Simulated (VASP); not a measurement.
# TaRu (Pm-3m) in VASP: a series of runs

The runs below take TaRu through single point, relaxation of cell and atoms, with PBEsol.

Program: VASP 6.6.1. These are calculated values, not measurements. Logs are shortened: lines on timing, memory, paths and dates and some standing lists are left out, and cuts for length are marked.

### Step 1. The cell of the first run

It takes space group Pm-3m (No. 221, cubic). The conventional cell has a = 3.140 Å, b = 3.140 Å, c = 3.140 Å, α = 90.00°, β = 90.00°, γ = 90.00°. Ta (site symmetry m-3m) has 8 Ru at 2.72 Å and 6 Ta at 3.14 Å within 3.6 Å. Ru (site symmetry m-3m) has 8 Ta at 2.72 Å and 6 Ru at 3.14 Å within 3.6 Å.

### Step 2. Single point, PBEsol

File INCAR:

```
PREC = Accurate
ENCUT = 500
EDIFF = 1E-6
ISMEAR = 0
SIGMA = 0.1
LREAL = F
LASPH = T
NELM = 120
ALGO = Normal
ISIF = 2
LWAVE = F
LCHARG = F
GGA = PS
NBANDS = 20
GGA_COMPAT = F
```

File KPOINTS:

```
regular mesh
0
Gamma
  6 6 6
```

File POSCAR:

```
TaRu
1.0
    3.1395377140      0.0000000000      0.0000000000
    0.0000000000      3.1395377140      0.0000000000
    0.0000000000      0.0000000000      3.1395377140
Ta Ru
1 1
Direct
    0.5000000000      0.5000000000      0.5000000000
    0.0000000000      0.0000000000      0.0000000000
```

Potentials or basis: VASP PAW PBE potentials, release 64 (Ta_pv, Ru_pv).

Run with:

```
> cat potpaw_PBE.64/Ta_pv/POTCAR potpaw_PBE.64/Ru_pv/POTCAR > POTCAR
> mpirun -np 1 vasp_std > vasp.out
```

OUTCAR:

```text
PREC = Accurate
   ENCUT = 500
   EDIFF = 1E-6
   ISMEAR = 0
   LREAL = F
   LASPH = T
   NELM = 120
   ISIF = 2
   GGA = PS

 ion  position               nearest neighbor table
   1  0.500  0.500  0.500-   2 2.72   2 2.72   2 2.72   2 2.72   2 2.72   2 2.72   2 2.72   2 2.72

   2  0.000  0.000  0.000-   1 2.72   1 2.72   1 2.72   1 2.72   1 2.72   1 2.72   1 2.72   1 2.72

  LATTYP: Found a simple cubic cell.
 ALAT       =     3.1395377140

  Lattice vectors:

 A1 = (   3.1395377140,   0.0000000000,   0.0000000000)
 A2 = (   0.0000000000,   3.1395377140,   0.0000000000)
 A3 = (   0.0000000000,   0.0000000000,   3.1395377140)

Analysis of symmetry for initial positions (statically):
=====================================================================
 Subroutine PRICEL returns:
 Original cell was already a primitive cell.

 Routine SETGRP: Setting up the symmetry group for a
 simple cubic supercell.

 Subroutine GETGRP returns: Found 48 space group operations
 (whereof 48 operations were pure point group operations)
 out of a pool of 48 trial point group operations.

The static configuration has the point symmetry O_h .

Analysis of symmetry for dynamics (positions and initial velocities):
=====================================================================
 Subroutine PRICEL returns:
 Original cell was already a primitive cell.

 Routine SETGRP: Setting up the symmetry group for a
 simple cubic supercell.

 Subroutine GETGRP returns: Found 48 space group operations
 (whereof 48 operations were pure point group operations)
 out of a pool of 48 trial point group operations.

The dynamic configuration has the point symmetry O_h .

 Subroutine INISYM returns: Found 48 space group operations
 (whereof 48 operations are pure point group operations),
 and found     1 'primitive' translations

----------------------------------------------------------------------------------------

                                     Primitive cell

  volume of cell :      30.9455

  direct lattice vectors                    reciprocal lattice vectors
     3.139537714  0.000000000  0.000000000     0.318518231  0.000000000  0.000000000
     0.000000000  3.139537714  0.000000000     0.000000000  0.318518231  0.000000000
     0.000000000  0.000000000  3.139537714     0.000000000  0.000000000  0.318518231

  length of vectors
     3.139537714  3.139537714  3.139537714     0.318518231  0.318518231  0.318518231

  position of ions in fractional coordinates (direct lattice)
[... 8 lines left out ...]
----------------------------------------------------------------------------------------

 KPOINTS: regular mesh

Automatic generation of k-mesh.
 Grid dimensions read from file:
 generate k-points for:    6    6    6

 Generating k-lattice:

  Cartesian coordinates                     Fractional coordinates (reciprocal lattice)
     0.053086372  0.000000000  0.000000000     0.166666667  0.000000000  0.000000000
     0.000000000  0.053086372  0.000000000     0.000000000  0.166666667  0.000000000
     0.000000000  0.000000000  0.053086372     0.000000000  0.000000000  0.166666667

  Length of vectors
     0.053086372  0.053086372  0.053086372

  Shift w.r.t. Gamma in fractional coordinates (k-lattice)
     0.000000000  0.000000000  0.000000000

 Subroutine IBZKPT returns following result:
 ===========================================

 Found     20 irreducible k-points:

 Following reciprocal coordinates:
            Coordinates               Weight
  0.000000  0.000000  0.000000      1.000000
  0.166667  0.000000  0.000000      6.000000
  0.333333  0.000000  0.000000      6.000000
  0.500000  0.000000  0.000000      3.000000
  0.166667  0.166667  0.000000     12.000000
  0.333333  0.166667  0.000000     24.000000
[... 12 lines left out ...]
  0.500000  0.500000  0.333333      6.000000
  0.500000  0.500000  0.500000      1.000000
   k-points           NKPTS =     20   k-points in BZ     NKDIM =     20   number of bands    NBANDS=     20
   number of dos      NEDOS =    301   number of ions     NIONS =      2
   total plane-waves  NPLWV =  13824
   dimension x,y,z NGX =    24 NGY =   24 NGZ =   24
   dimension x,y,z NGXF=    48 NGYF=   48 NGZF=   48
   ions per type =               1   1
   NGX,Y,Z   is equivalent  to a cutoff of  12.71, 12.71, 12.71 a.u.
   NGXF,Y,Z  is equivalent  to a cutoff of  25.42, 25.42, 25.42 a.u.
 SYSTEM =  unknown system
   PREC   = accura    normal or accurate (medium, high low for compatibility)
   ISTART =      0    job   : 0-new  1-cont  2-samecut
   ICHARG =      2    charge: 1-file 2-atom 10-const
   ISPIN  =      1    spin polarized calculation?
   LNONCOLLINEAR =      F non collinear calculations
   LSORBIT =      F    spin-orbit coupling
   LASPH  =      T    aspherical Exc in radial PAW
   ENCUT  =  500.0 eV  36.75 Ry    6.06 a.u.   5.72  5.72  5.72*2*pi/ulx,y,z
   NELM   =    120;   NELMIN=  2; NELMDL= -5     # of ELM steps
   EDIFF  = 0.1E-05   stopping-criterion for ELM
   LREAL  =      F    real-space projection
   EDIFFG = 0.1E-04   stopping-criterion for IOM
   NSW    =      0    number of steps for IOM
   IBRION =     -1    ionic relax: 0-MD 1-quasi-New 2-CG
   NFREE  =      0    steps in history (QN), initial steepest desc. (CG)
   ISIF   =      2    stress and relaxation
   ISYM   =      2    0-nonsym 1-usesym 2-fastsym
   POTIM  = 0.5000    time-step for ionic-motion
   TEBEG  =    0.0;   TEEND  =   0.0 temperature during run
   PSTRESS=    0.0 pullay stress
   NELECT =      25.0000    total number of electrons
   NUPDOWN=      -1.0000    fix difference up-down
   EMIN   =  10.00;   EMAX   =-10.00  energy-range for DOS
   EFERMI =   0.00;   METHOD = LEGACY
   ISMEAR =     0;   SIGMA  =   0.10  broadening in eV -4-tet -1-fermi 0-gaus
   EFERMI_NEDOS =   21; number of points for ismear=-14 and -15
   IALGO  =     38    algorithm
   IMIX   =      4    mixing-type and parameters
     AMIX     =   0.40;   BMIX     =  1.00
     AMIX_MAG =   1.60;   BMIX_MAG =  1.00
  volume/ion in A,a.u.               =      15.47       104.42
  Fermi-wavevector in a.u.,A,eV,Ry     =   1.524717  2.881297 31.630290  2.324761
  Thomas-Fermi vector in A             =   2.632985
   LORBIT       =      0    0 simple, 1 ext, 2 COOP (PROOUT), +10 PAW based schemes
   GGA     = PS    functional components
   LHFCALC =     F    Hartree Fock is set to
   AEXX    =    0.0000 exact exchange contribution
   IVDW    =     0    specifies the selected vdW correction
   LEPSILON=     F    determine dielectric tensor
   LRPA    =     F    only Hartree local field effects (RPA)
 non-spin polarized calculation
 Gauss-broadening in eV      SIGMA  =   0.10
  energy-cutoff  :      500.00
  volume of cell :       30.95
 maximum number of plane-waves:       840
 NGX is ok and might be reduce to    24
   NGX = 11   NGY = 11   NGZ = 11

 number of electron      24.9999992 magnetization

 Free energy of the ion-electron system (eV)
  ---------------------------------------------------
  ext. energy  EPLUGINS =         0.00000000
  ---------------------------------------------------
  free energy    TOTEN  =       -23.23987439 eV

  energy without entropy =      -23.22352451  energy(sigma->0) =      -23.23169945

 E-fermi :   9.6716     XC(G=0): -13.5196

 val. band max:        9.6664357486   @ k =   0.5000   0.0000   0.0000
 cond. band min:       9.7477155095   @ k =   0.5000   0.5000   0.3333
 fundamental gap:      0.0812797610
 Fermi energy:         9.6715602281

 k-point     1 :       0.0000    0.0000    0.0000
  band No.  band energies     occupation
      1     -33.4866      2.00000
      2     -33.4866      2.00000
      3     -33.4866      2.00000
      4     -25.1806      2.00000
      5     -25.1806      2.00000
      6     -25.1806      2.00000
[... 12 lines left out ...]
     19      17.9681      0.00000
     20      17.9681      0.00000

 k-point     2 :       0.1667    0.0000    0.0000
  band No.  band energies     occupation
      1     -33.5138      2.00000
      2     -33.4811      2.00000
      3     -33.4811      2.00000
      4     -25.2783      2.00000
      5     -25.1812      2.00000
      6     -25.1812      2.00000
[... 12 lines left out ...]
     19      19.9376      0.00000
     20      20.2453      0.00000

 k-point     3 :       0.3333    0.0000    0.0000
  band No.  band energies     occupation
      1     -33.5678      2.00000
      2     -33.4700      2.00000
      3     -33.4700      2.00000
      4     -25.4691      2.00000
      5     -25.1825      2.00000
      6     -25.1825      2.00000
[... 12 lines left out ...]
     19      19.9376      0.00000
     20      22.7473      0.00000

 k-point     4 :       0.5000    0.0000    0.0000
  band No.  band energies     occupation
      1     -33.5946      2.00000
      2     -33.4645      2.00000
      3     -33.4645      2.00000
      4     -25.5623      2.00000
      5     -25.1832      2.00000
      6     -25.1832      2.00000
[... 12 lines left out ...]
     19      19.9372      0.00000
     20      22.7452      0.00000

 k-point     5 :       0.1667    0.1667    0.0000
  band No.  band energies     occupation
      1     -33.5173      2.00000
      2     -33.5040      2.00000
      3     -33.4762      2.00000
      4     -25.2911      2.00000
      5     -25.2532      2.00000
      6     -25.1794      2.00000
[... 12 lines left out ...]
     19      19.0561      0.00000
     20      19.9412      0.00000
[... 261 lines left out ...]
      6     -25.3965      2.00000
[... 12 lines left out ...]
     19      19.9436      0.00000
     20      20.1334      0.00000

 k-point    18 :       0.5000    0.3333    0.3333
  band No.  band energies     occupation
      1     -33.5889      2.00000
      2     -33.5561      2.00000
      3     -33.5468      2.00000
      4     -25.4839      2.00000
      5     -25.4155      2.00000
      6     -25.3914      2.00000
[... 12 lines left out ...]
     19      19.2359      0.00000
     20      19.9244      0.00000

 k-point    19 :       0.5000    0.5000    0.3333
  band No.  band energies     occupation
      1     -33.5831      2.00000
      2     -33.5831      2.00000
      3     -33.5438      2.00000
      4     -25.4835      2.00000
      5     -25.4835      2.00000
      6     -25.4070      2.00000
[... 12 lines left out ...]
     19      18.0551      0.00000
     20      18.1465      0.00000

 k-point    20 :       0.5000    0.5000    0.5000
  band No.  band energies     occupation
      1     -33.5740      2.00000
      2     -33.5740      2.00000
      3     -33.5740      2.00000
      4     -25.4913      2.00000
      5     -25.4913      2.00000
      6     -25.4913      2.00000
[... 12 lines left out ...]
     19      19.4771      0.00000
     20      19.4771      0.00000

------------------------ aborting loop because EDIFF is reached ----------------------------------------

  FORCE on cell =-STRESS in cart. coord.  units (eV):
  Direction    XX          YY          ZZ          XY          YZ          ZX
  --------------------------------------------------------------------------------------
  -------------------------------------------------------------------------------------
  Total        0.0642198      0.0642198      0.0642198     -0.0000000      0.0000000     -0.0000000
  in kB        3.3249269      3.3249269      3.3249269     -0.0000000      0.0000000     -0.0000000
  external PRESSURE =       3.3249269 kB  Pullay stress =       0.0000000 kB

 VOLUME and BASIS-vectors are now :
 -----------------------------------------------------------------------------
  energy-cutoff  :      500.00
  volume of cell :       30.95
      direct lattice vectors                 reciprocal lattice vectors
     3.139537714  0.000000000  0.000000000     0.318518231  0.000000000  0.000000000
     0.000000000  3.139537714  0.000000000     0.000000000  0.318518231  0.000000000
     0.000000000  0.000000000  3.139537714     0.000000000  0.000000000  0.318518231

 POSITION                                       TOTAL-FORCE (eV/Angst)
 -----------------------------------------------------------------------------------
      1.56977      1.56977      1.56977         0.000000      0.000000      0.000000
      0.00000      0.00000      0.00000         0.000000      0.000000      0.000000
 -----------------------------------------------------------------------------------
    total drift:                                0.000000      0.000000     -0.000000

  FREE ENERGIE OF THE ION-ELECTRON SYSTEM (eV)
  ---------------------------------------------------
  free  energy   TOTEN  =       -23.2398743854 eV

  energy  without entropy=      -23.2235245130  energy(sigma->0) =      -23.23169945
```

It used 7 s of CPU time on 1 thread of Intel Xeon 6975P-C (shared host).

What came out:

| Property | Result |
| --- | --- |
| Free energy | -23.2399 eV |
| Pressure | 0.3 GPa |

Caveat: the PAW data sets were made with another functional, which shifts forces and pressure a little; spin-orbit coupling is left out, which moves the levels of the heavy elements.

### Step 3. Single point, PBEsol

This run uses another cell than the first one, of 16.19 Å³/atom, 1.046 times its volume.

File INCAR:

```
PREC = Accurate ; ENCUT = 500
EDIFF = 1E-6 ; ISMEAR = 0
SIGMA = 0.1 ; LREAL = F
LASPH = T ; NELM = 120
ALGO = Normal ; ISIF = 2
LWAVE = F ; LCHARG = F
GGA = PS ; NBANDS = 20
GGA_COMPAT = F
```

File KPOINTS:

```
Automatic mesh
0
Gamma
  6 6 6
```

File POSCAR:

```
TaRu
1.0
    3.1870013061      0.0000000000      0.0000000000
    0.0000000000      3.1870013061      0.0000000000
    0.0000000000      0.0000000000      3.1870013061
Ta Ru
1 1
Direct
    0.5000000000      0.5000000000      0.5000000000
    0.0000000000      0.0000000000      0.0000000000
```

Potentials or basis: VASP PAW PBE potentials, release 64 (Ta_pv, Ru_pv).

Run with:

```
> cat potpaw_PBE.64/Ta_pv/POTCAR potpaw_PBE.64/Ru_pv/POTCAR > POTCAR
> mpirun -np 1 vasp_std > vasp.out
```

It used 6.8 s of CPU time on 1 thread of Intel Xeon 6975P-C, on a shared host.

The run converged. Its results:

```
Free energy : -23.1911 eV
Pressure    : -11.0 GPa
```

Levels at points of the mesh, in eV from the Fermi level:
```
           k point  band 11  band 12  band 13  band 14  band 15  band 16
(0.00, 0.00, 0.00)    -2.28    -2.28     1.04     1.04     4.05     4.05
(0.50, 0.00, 0.00)    -2.28    -2.27    -1.31     0.03     0.03     0.82
(0.50, 0.50, 0.00)    -0.32     0.12     0.55     0.55     1.65     4.08
(0.50, 0.50, 0.50)    -2.87    -2.87    -0.24    -0.24     4.25     4.25
```

Caveat: the PAW data sets were made with another functional, which shifts forces and pressure a little; spin-orbit coupling is left out, which moves the levels of the heavy elements.

### Step 4. Relaxation of cell and atoms, PBEsol

This run uses another cell than the first one, of 16.19 Å³/atom, 1.046 times its volume.

File INCAR:

```
SYSTEM = TaRu
PREC = Accurate
ENCUT = 500
EDIFF = 1E-7
ISMEAR = 0
SIGMA = 0.1
LREAL = .False.
LASPH = .True.
NELM = 120
ALGO = Normal
ISIF = 3
LWAVE = .False.
LCHARG = .False.
GGA = PS
IBRION = 2
NSW = 100
EDIFFG = -0.05
GGA_COMPAT = .False.
NELMIN = 4
```

File KPOINTS:

```
regular mesh
0
Gamma
  6 6 6
  0 0 0
```

POSCAR is that of step 3.

Run with:

```
> cat potpaw_PBE.64/Ta_pv/POTCAR potpaw_PBE.64/Ru_pv/POTCAR > POTCAR
> mpirun -np 1 vasp_std > vasp.out
```

Run time: 35 s. Hardware: 1 thread of Intel Xeon 6975P-C, shared host; peak memory 0.15 GiB.

Results (log left out):

| Quantity | Value |
| --- | --- |
| Free energy | -23.2407 eV |
| Relaxed volume | 15.50 Å³/atom |
| Relaxed cell | a = 3.141 Å, b = 3.141 Å, c = 3.141 Å, α = 90.00°, β = 90.00°, γ = 90.00° |
| Space group after relaxing (to 0.05 Å) | Pm-3m (No. 221) |
| Energy gained by relaxing | 24.8 meV/atom |
| Ionic steps | 4 |
| Pressure after relaxing | -0.1 GPa |

The path:
```
step  energy change (eV)  largest force (eV/Å)  pressure (GPa)  volume (Å³)
   1              0.0000                0.0000          -10.97        32.37
   2              0.3804                0.0000           43.56        27.45
   3             -0.0495                0.0000           -0.58        31.05
   4             -0.0496                0.0000           -0.09        30.99
```

Final structure:
```cif
data_structure
_symmetry_space_group_name_H-M 'P 1'
_symmetry_Int_Tables_number 1
_cell_length_a 3.1410
_cell_length_b 3.1410
_cell_length_c 3.1410
_cell_angle_alpha 90.000
_cell_angle_beta 90.000
_cell_angle_gamma 90.000
_cell_volume 30.99
loop_
_atom_site_label
_atom_site_type_symbol
_atom_site_fract_x
_atom_site_fract_y
_atom_site_fract_z
_atom_site_occupancy
Ta1 Ta 0.50000 0.50000 0.50000 1
Ru1 Ru 0.00000 0.00000 0.00000 1
```

Levels at points of the mesh, in eV from the Fermi level:
```
           k point  band 9  band 10  band 11  band 12  band 13  band 14  band 15  band 16
(0.00, 0.00, 0.00)   -6.13    -2.43    -2.43    -2.43     1.08     1.08     4.29     4.29
(0.50, 0.00, 0.00)   -4.03    -2.46    -2.41    -2.41    -1.40     0.00     0.00     0.91
(0.50, 0.50, 0.00)   -4.20    -4.20    -0.33     0.14     0.64     0.64     1.73     4.59
(0.50, 0.50, 0.50)   -3.82    -3.03    -3.03    -3.03    -0.25    -0.25     4.50     4.50
```

Caveat: the PAW data sets were made with another functional, which shifts forces and pressure a little; spin-orbit coupling is left out, which moves the levels of the heavy elements.

### Step 5. Summary

```csv
task,cell,gap on the mesh (eV),pressure (GPa)
single point,"a = 3.140 Å, 2 atoms",none,0.3
single point,"a = 3.187 Å, 2 atoms",none,-11.0
relaxation of cell and atoms,"relaxed from a = 3.187 Å, 2 atoms",none,-0.1
```

Alike in all rows: level PBEsol; potentials or basis VASP PAW PBE potentials, release 64 (Ta_pv, Ru_pv); no spin polarisation; k mesh 6 × 6 × 6; cutoff (eV) 500; smearing gaussian 0.1 eV.

Caveats: the PAW data sets were made with another functional, which shifts forces and pressure a little; spin-orbit coupling is left out, which moves the levels of the heavy elements.

Total energies depend on the potentials used, so only differences within one code and one set of settings carry meaning.
